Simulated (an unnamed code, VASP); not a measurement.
# Cross-check of EuZnO2 between VASP and the unnamed code, part 2 of 2

Wanted: the spread between two codes on one cell, functional and k mesh. The cell is invented: As first built, before any earlier steps moved the atoms (in the runner's words): it takes the BaEuO2 structure with some of its atoms replaced by other elements, volume scaled by an estimate. It may not be a known or stable phase. The cell is taken from a series of VASP runs on this material, whose earlier steps may have relaxed, scaled or displaced it; both programs get it as it stands.

VASP 6.6.1 and the unnamed code.

So far: Set-up; VASP: single point, PBEsol, DFT+U.

## 3. The unnamed code: single point, PBEsol, DFT+U

Level of this step: the unnamed code beside VASP: Kohn-Sham DFT, plane waves, PBEsol, DFT+U (unnamed code).

The unnamed code runs on its default PAW (the set named soft_2) files.

The same cell, functional, mesh and smearing now go to the unnamed code, which takes its cutoff from its data sets.

input.yaml reads:

```yaml
crystal:
  lattice:
    - [1.6793332184, 0.9695631613, 5.2090461267]
    - [-1.6793332184, 0.9695631613, 5.2090461267]
    - [0.0, -1.9391272582, 5.2090461144]
  atoms:
    - { symbol: Eu, position: [0.5, 0.5, 0.5], spin: 7.0 }
    - { symbol: Zn, position: [0.0, 0.0, 0.0] }
    - { symbol: O, position: [0.2625066564, 0.2625066564, 0.2625066562] }
    - { symbol: O, position: [0.7374933436, 0.7374933436, 0.7374933438] }
hamiltonian:
  xc: pbesol
  pseudopotentials: { kind: paw }
  hubbard: { sites: [{ species: Eu, l: f, u_eff: 5.0 }] }
magnetization:
  spin_polarized: true
kpoints:
  mp_grid: { grid: [7, 7, 7] }
scf:
  occupations: { method: gaussian, width: 0.05 }
  n_extra_bands: 10
output:
  forces: true
  stress: true
  eigenvalues: true
```

Run with:

```
$ dft run input.yaml --threads 2 --pin off --max-ram 4608MiB --backend cpu --events-out ev --progress --plain --runs-dir out
```

Numbers of over 12 decimals in the logs are rounded to 6 here.

The log of the run:

```text
basis.fft_grid_basis auto: the FFT boxes are laid along the combinations [[1, 0, -1], [0, 1, -1], [0, 0, 1]] of the cell's own vectors, 3.359, 3.359 and 5.558 Å long. The dense box has 24×24×40 points. Along the cell's own vectors, as sized, it would have 40×40×40, 2.78 times as many. Of the 12 symmetry operations that the crystal satisfies within crystal.symmetry.tolerance (time reversal apart; of a slab, those that [...]
Eu: projections on atomic orbitals take those of the free atom [Kr 4d10] 4f7 5s2 5p6 5d0 6s2, of charge +0.00 (hamiltonian.pseudopotentials.projection_atoms); the dataset's partial waves leave at most 1.0e-3 of an orbital's norm unspanned inside its sphere
Zn: projections on atomic orbitals take those of the free atom [Ar] 3d10 4s2, of charge +0.00 (hamiltonian.pseudopotentials.projection_atoms); the dataset's partial waves leave at most 6.8e-7 of an orbital's norm unspanned inside its sphere
O: projections on atomic orbitals take those of the free atom [He] 2s2 2p4, of charge +0.00 (hamiltonian.pseudopotentials.projection_atoms); the dataset's partial waves leave at most 1.9e-8 of an orbital's norm unspanned inside its sphere
scf.n_extra_bands = 10 over 21 filled bands (N_el = 41.0): the run solves 31 bands
Engine: dft, aarch64-unknown-linux-gnu
Pseudopotentials: kind: paw
Pseudopotential: Eu, paw, valence charge 17, recommended cutoff 420 eV (normal), Eu.paw
Pseudopotential: Zn, paw, valence charge 12, recommended cutoff 420 eV (normal), Zn.paw
Pseudopotential: O, paw, valence charge 6, recommended cutoff 420 eV (normal), O.paw
Functional definition: PBEsol
  exchange = pbesol_x
  correlation = pbesol_c
Crystal: 4 atoms, lattice volume = 50.889 Å³
Basis set: ecut = 420 eV, 1001 PW (Γ), FFT grids on a1−a3, a2−a3, a3, exchange–correlation on 48×48×80 points (8 copies of the dense FFT grid, shifted against one another)
Bands: 33, of which v1, the nominal top of the filled ones, is band 21 counted from 1 (20 counted from 0)
Symmetry: 12 space group operations
Space group: R-3m (ITA 166), of the structure as read, at distance tolerance 3.7e-5 Å
Magnetic group: BNS 166.97 (UNI 1327), of the structure as read, at distance tolerance 3.7e-5 Å
k-points: 44 of 343
Non-local potential: Eu, projectors of the file, l = 0: 3, l = 1: 2, l = 2: 2, l = 3: 3
Non-local potential: Zn, projectors of the file, l = 0: 2, l = 1: 2, l = 2: 3, l = 3: 1
Non-local potential: O, projectors of the file, l = 0: 2, l = 1: 2, l = 2: 1
PAW form: soft (Blöchl's): semilocal exchange-correlation on the pseudo side does not see the compensation charge
PAW frozen core: Eu, regenerated for the run's functional, and the local potential with it (the file was generated under x = pbe(κ = 0.804, μ = 0.219515), c = pbe(β = 0.066725))
PAW frozen core: Zn, regenerated for the run's functional, and the local potential with it (the file was generated under x = pbe(κ = 0.804, μ = 0.219515), c = pbe(β = 0.066725))
PAW frozen core: O, regenerated for the run's functional, and the local potential with it (the file was generated under x = pbe(κ = 0.804, μ = 0.219515), c = pbe(β = 0.066725))
PAW one-centre angular grid: Eu, 590 points (default); XC on 64 Gauss nodes
PAW one-centre angular grid: Zn, 590 points (default); XC on 64 Gauss nodes
PAW one-centre angular grid: O, 110 points (default); XC on 64 Gauss nodes
Initial density: superposition of atomic densities (chi_scale 0.1, normalization cell, long waves kept (reshape's long-wave potential 0.35 eV rms))
Initial wavefunctions: pseudopotential atomic-orbital guess
Functional: x = pbesol(κ = 0.804, μ = 0.123457), c = pbesol(β = 0.046)
SCF iter   1: F=—  HF=-13068.827046 eV  |F-HF|=—  |Δ(HF+E_count)|=         —  Δρ=5.61e-2 (↑5.61e-2 ↓5.48e-2)  dr2=2.96e0  dr2_m=3.64e-1  M=6.898 μB ∫|m|=6.949 μB  β_m=0.30  ethr=3.10e-3  ⟨swp⟩=6.2  Hψ=12879  notcnv=0  defer=30
preconditioner: auto → none  [insulator: Δε(μ)=0.076 eV  Ē_g=15.822 eV  σ=0.050 eV  W_gap=0.65  n_scr=16 (ndim 8)  ℏωp=32.5 eV  f_vac=0.000  D(μ)=0.31/eV (n_scr^D=0)  ε∞_Penn≈5.2]
SCF iter   2: F=—  HF=-13068.416677 eV  |F-HF|=—  |Δ(HF+E_count)|=   4.10e-1  Δρ=3.14e-2 (↑3.14e-2 ↓2.78e-2)  dr2=5.38e-1  dr2_m=1.85e-1  M=6.983 μB ∫|m|=7.059 μB  β_m=0.39  ethr=3.10e-3  ⟨swp⟩=2.4  Hψ=5734  notcnv=0
SCF iter   3: F=—  HF=-13068.949375 eV  |F-HF|=—  |Δ(HF+E_count)|=   5.33e-1  Δρ=1.43e-2 (↑1.43e-2 ↓1.19e-2)  dr2=1.14e-1  dr2_m=4.60e-2  M=6.983 μB ∫|m|=7.083 μB  β_m=0.47  ethr=1.31e-3  ⟨swp⟩=3.1  Hψ=6306  notcnv=0
SCF iter   4: F=—  HF=-13069.255910 eV  |F-HF|=—  |Δ(HF+E_count)|=   3.07e-1  Δρ=1.33e-2 (↑1.33e-2 ↓4.68e-3)  dr2=9.43e-2  dr2_m=1.91e-2  M=6.994 μB ∫|m|=7.142 μB  β_m=0.44  ethr=2.77e-4  ⟨swp⟩=2.6  Hψ=5899  notcnv=0
SCF iter   5: F=—  HF=-13069.352151 eV  |F-HF|=—  |Δ(HF+E_count)|=   9.62e-2  Δρ=7.04e-3 (↑7.04e-3 ↓2.27e-3)  dr2=1.49e-2  dr2_m=7.28e-3  M=6.997 μB ∫|m|=7.151 μB  β_m=0.72  ethr=2.30e-4  ⟨swp⟩=2.7  Hψ=6041  notcnv=0
SCF iter   6: F=—  HF=-13069.418651 eV  |F-HF|=—  |Δ(HF+E_count)|=   6.65e-2  Δρ=4.58e-3 (↑4.58e-3 ↓4.27e-3)  dr2=3.35e-2  dr2_m=7.08e-5  M=7.000 μB ∫|m|=7.160 μB  β_m=0.59  ethr=3.62e-5  ⟨swp⟩=2.8  Hψ=6986  notcnv=0  defer=1
SCF iter   7: F=—  HF=-13069.411107 eV  |F-HF|=—  |Δ(HF+E_count)|=   7.54e-3  Δρ=8.78e-4 (↑8.78e-4 ↓3.87e-4)  dr2=1.79e-4  dr2_m=1.36e-4  M=7.000 μB ∫|m|=7.159 μB  β_m=0.70  ethr=3.62e-5  ⟨swp⟩=2.0  Hψ=5539  notcnv=0
SCF iter   8: F=—  HF=-13069.412069 eV  |F-HF|=—  |Δ(HF+E_count)|=   9.62e-4  Δρ=6.64e-4 (↑6.64e-4 ↓1.54e-4)  dr2=2.25e-4  dr2_m=4.70e-5  M=7.000 μB ∫|m|=7.154 μB  β_m=0.58  ethr=4.37e-7  ⟨swp⟩=2.0  Hψ=5302  notcnv=0
Bands: 31, of which v1, the nominal top of the filled ones, is band 21 counted from 1 (20 counted from 0)
Initial density: handed on by an earlier stage of this run
iter 1 solved again at ethr=8.00e-7 eV; its pass at ethr=2.44e-6 eV (dr2=3.28e-4 eV) is discarded
SCF iter   1: F=—  HF=-13069.412194 eV  |F-HF|=—  |Δ(HF+E_count)|=         —  Δρ=1.07e-3 (↑1.07e-3 ↓1.58e-4)  dr2=4.97e-4  dr2_m=1.29e-4  M=7.000 μB ∫|m|=7.153 μB  ethr=8.00e-7  ⟨swp⟩=1.8  Hψ=19091  notcnv=0
iteration 1: the SCF starts in the orbital order of the open f shells that the search before it chose, by its bands or by converging an SCF in each of two, with that order's moments; no other order was found more than 0.2 meV higher (one found slightly lower counts as degenerate)
preconditioner: auto → none  [insulator: Δε(μ)=0.279 eV  Ē_g=14.425 eV  σ=0.050 eV  W_gap=0.99  n_scr=16 (ndim 8)  ℏωp=32.5 eV  f_vac=0.000  D(μ)=0.01/eV (n_scr^D=0)  ε∞_Penn≈6.1]
SCF iter   2: F=—  HF=-13069.412903 eV  |F-HF|=—  |Δ(HF+E_count)|=   7.09e-4  Δρ=1.90e-3 (↑1.90e-3 ↓4.51e-4)  dr2=2.21e-3  dr2_m=3.07e-4  M=7.000 μB ∫|m|=7.155 μB  β_m=0.30  ethr=8.00e-7  ⟨swp⟩=3.0  Hψ=5705  notcnv=0
SCF iter   3: F=—  HF=-13069.412156 eV  |F-HF|=—  |Δ(HF+E_count)|=   7.47e-4  Δρ=3.67e-4 (↑3.67e-4 ↓1.38e-4)  dr2=1.72e-4  dr2_m=1.12e-5  M=7.000 μB ∫|m|=7.152 μB  β_m=0.28  ethr=8.00e-7  ⟨swp⟩=2.4  Hψ=5357  notcnv=0
SCF iter   4: F=—  HF=-13069.412115 eV  |F-HF|=—  |Δ(HF+E_count)|=   4.16e-5  Δρ=4.96e-5 (↑3.67e-5 ↓4.96e-5)  dr2=4.54e-6  dr2_m=1.99e-7  M=7.000 μB ∫|m|=7.153 μB  β_m=0.32  ethr=4.19e-7  ⟨swp⟩=2.3  Hψ=3924  notcnv=0
SCF iter   5: F=—  HF=-13069.412113 eV  |F-HF|=—  |Δ(HF+E_count)|=   1.58e-6  Δρ=3.50e-5 (↑3.50e-5 ↓1.87e-5)  dr2=2.73e-7  dr2_m=2.50e-7  M=7.000 μB ∫|m|=7.153 μB  β_m=0.39  ethr=1.11e-8  ⟨swp⟩=2.5  Hψ=4150  notcnv=0
SCF iter   6: F=—  HF=-13069.412113 eV  |F-HF|=—  |Δ(HF+E_count)|=   1.74e-7  Δρ=2.17e-5 (↑2.17e-5 ↓1.18e-5)  dr2=7.54e-8  dr2_m=9.83e-8  M=7.000 μB ∫|m|=7.153 μB  β_m=0.53  ethr=2.44e-10  ⟨swp⟩=6.6  Hψ=11400  notcnv=0
SCF iter   7: F=-13069.412113 eV  HF=-13069.412113 eV  |F-HF|=3.24e-8  |Δ(HF+E_count)|=   1.00e-7  Δρ=5.15e-6 (↑5.15e-6 ↓3.86e-6)  dr2=1.92e-8  dr2_m=2.53e-9  M=7.000 μB ∫|m|=7.153 μB  ethr=1.84e-10  ⟨swp⟩=5.2  Hψ=10607  notcnv=0
SCF 1 converged in 7 iterations: F = -13069.412113 eV  dr2 = 1.92e-8
  greatest PAW one-centre occupation: 1.001 electrons in one spin orbital (limit 2), on the Eu atom at site 0 (counted from 0), in its partial waves of l = 0
SCF converged after 15 iterations (8 of them in the search for the orbital order of the open f shells)
Magnetization: 7.0000 μB (24.0000 up, 17.0000 down)
Absolute magnetization: 7.1539 μB (∫|ρ↑−ρ↓|, with the PAW one-centre terms)
Spin contamination: 0.0115 ħ² per cell (⟨S²⟩ above its minimum at these occupations)
Per-site moments (μB) at R_I (Å): [(6.668187, 1.010695), (0.0040274, 0.921017), (-0.033583, 0.921017), (-0.033583, 0.921017)]
Free energy (F): -13069.412113 eV
Harris-Foulkes:  -13069.412113 eV  (|F-HF|=3.24e-8)
Internal energy: -13069.411911 eV  (E = F + TS)
E sigma→0 (E₀):  -13069.412012 eV
Entropy (-TS):   -0.000203 eV (-0.051 meV/atom)
Fermi energy:    13.097018 eV
--- Per-component energies (eV) ---
  E_band       = 164.707469
  E_kinetic    = 836.251182
  E_local      = -3553.306814  (includes V_loc(G=0)·N_el)
  E_nonlocal   = 1196.315271
  E_hartree    = 1424.384232
  E_xc         = -458.613823
  E_vxc        = -443.821507  (∫ρ·V_xc dr)
  E_hubbard    = 0.274153  (on-site DFT+U / exact-exchange correction)
  E_vhub       = -16.841745  (the Hubbard potential's part of the band-sum identity)
  E_paw        = -8389.573637  (= ΣΔE_a)
  E_vpaw       = -702.670162  (= ΣTr[D̂ρ^β])
  E_aug_tail   = 0.004484  (compensation charges beyond the density's cutoff)
  E_ewald      = -4126.601720
  E_core_change = 1.454762  (= ΣΔE_core)
  E_smearing   = -0.000203  (= −TS)
  E_closure    = -0.000000  (closes the sum)
  Σ components = -13069.412113   (vs F -13069.412113, Δ=0.00e0)
--- Forces (eV/Å), atoms counted from 1 ---
  atom   1  Eu    -0.00000000     0.00000000    -0.00000000
  atom   2  Zn    -0.00000000     0.00000000     0.00000000
  atom   3  O      0.00000000    -0.00000000     0.04982181
  atom   4  O     -0.00000000     0.00000000    -0.04982181
  max |Σ_I F_I| component: 4.63e-18 eV/Å
--- Stress (GPa, compression-positive) ---
        0.209798       0.000000       0.000000
        0.000000       0.209798      -0.000000
        0.000000      -0.000000       1.359092
  P = ⅓ Tr σ = 0.5929 GPa (5.929 kbar)
--- Band table (eV; the first three rows and the last of 88) ---
  k-point 0 ↑: bands = [... 17 lower, 12.0865, 12.4493, 12.4493, 12.6306, 12.8550, 12.9470, 12.9955, 12.9955, ... 6 higher]
  k-point 1 ↑: bands = [... 17 lower, 12.1381, 12.4343, 12.4462, 12.5719, 12.7731, 12.8461, 12.9579, 14.0001, ... 6 higher]
  k-point 2 ↑: bands = [... 17 lower, 12.2543, 12.3578, 12.4385, 12.5166, 12.5830, 12.7032, 12.9580, 15.1106, ... 6 higher]
  k-point 43 ↓: bands = [... 17 lower, 15.2252, 16.4684, 16.8044, 17.6707, 18.8045, 20.8232, 21.0429, 21.4425, ... 6 higher]
Occupation matrices written to <dir>
```

Run time: 13 s. Hardware: 2 threads of Arm Neoverse V2, shared host; peak memory 0.57 GiB.

The run ends at a pressure of 0.59 GPa, with forces up to 0.050 eV/Å.

## 4. Differences

Known differences besides the potentials themselves: U acts on the PAW sphere in VASP and on atomic orbitals in the unnamed code, so only states and trends compare; the cutoff is 420 eV in the unnamed code and 480 eV in VASP; the unnamed code makes its cores anew for this functional, VASP keeps those of its PBE data sets; site moments are counted in spheres of each program's own size. Total energies have different zeros and are not compared.

Compared:

```csv
quantity,unnamed code,VASP,difference
pressure (GPa),0.59,0.15,+0.44
pressure without the unnamed code's Pulay correction (GPa),-0.01,0.15,-0.17
total moment (μB),7.00,6.99,+0.01
moment on Eu1 (μB),6.67,6.71,-0.04
```

At this near-relaxed geometry the largest component of a force difference is 50 meV/Å. The unnamed code's pressure holds a Pulay correction of 0.61 GPa; VASP's holds none.

## 5. Outcome

```json
{"difference in total moment (single point, PBEsol, DFT+U)": "0.0058 μB", "r.m.s. force difference (single point, PBEsol, DFT+U)": "21 meV/Å"}
```

**Reading.** The r.m.s. force difference is 21 meV/Å (single point, PBEsol, DFT+U). How closely two codes agree says nothing of how well the functional describes the real material.

[Lines on the potential files, build, host, timing and source positions are cut from VASP's logs without a mark.]

[Logs are printed without paths, hosts, clocks, repeated set-up lines and the standing remarks that a program may print on its own settings, such as how far it seeks lower states.]

[Hosts, paths, dates, database ids (printed as entryN), source tags and the programs' standing remarks are cut or masked in the printed files.]
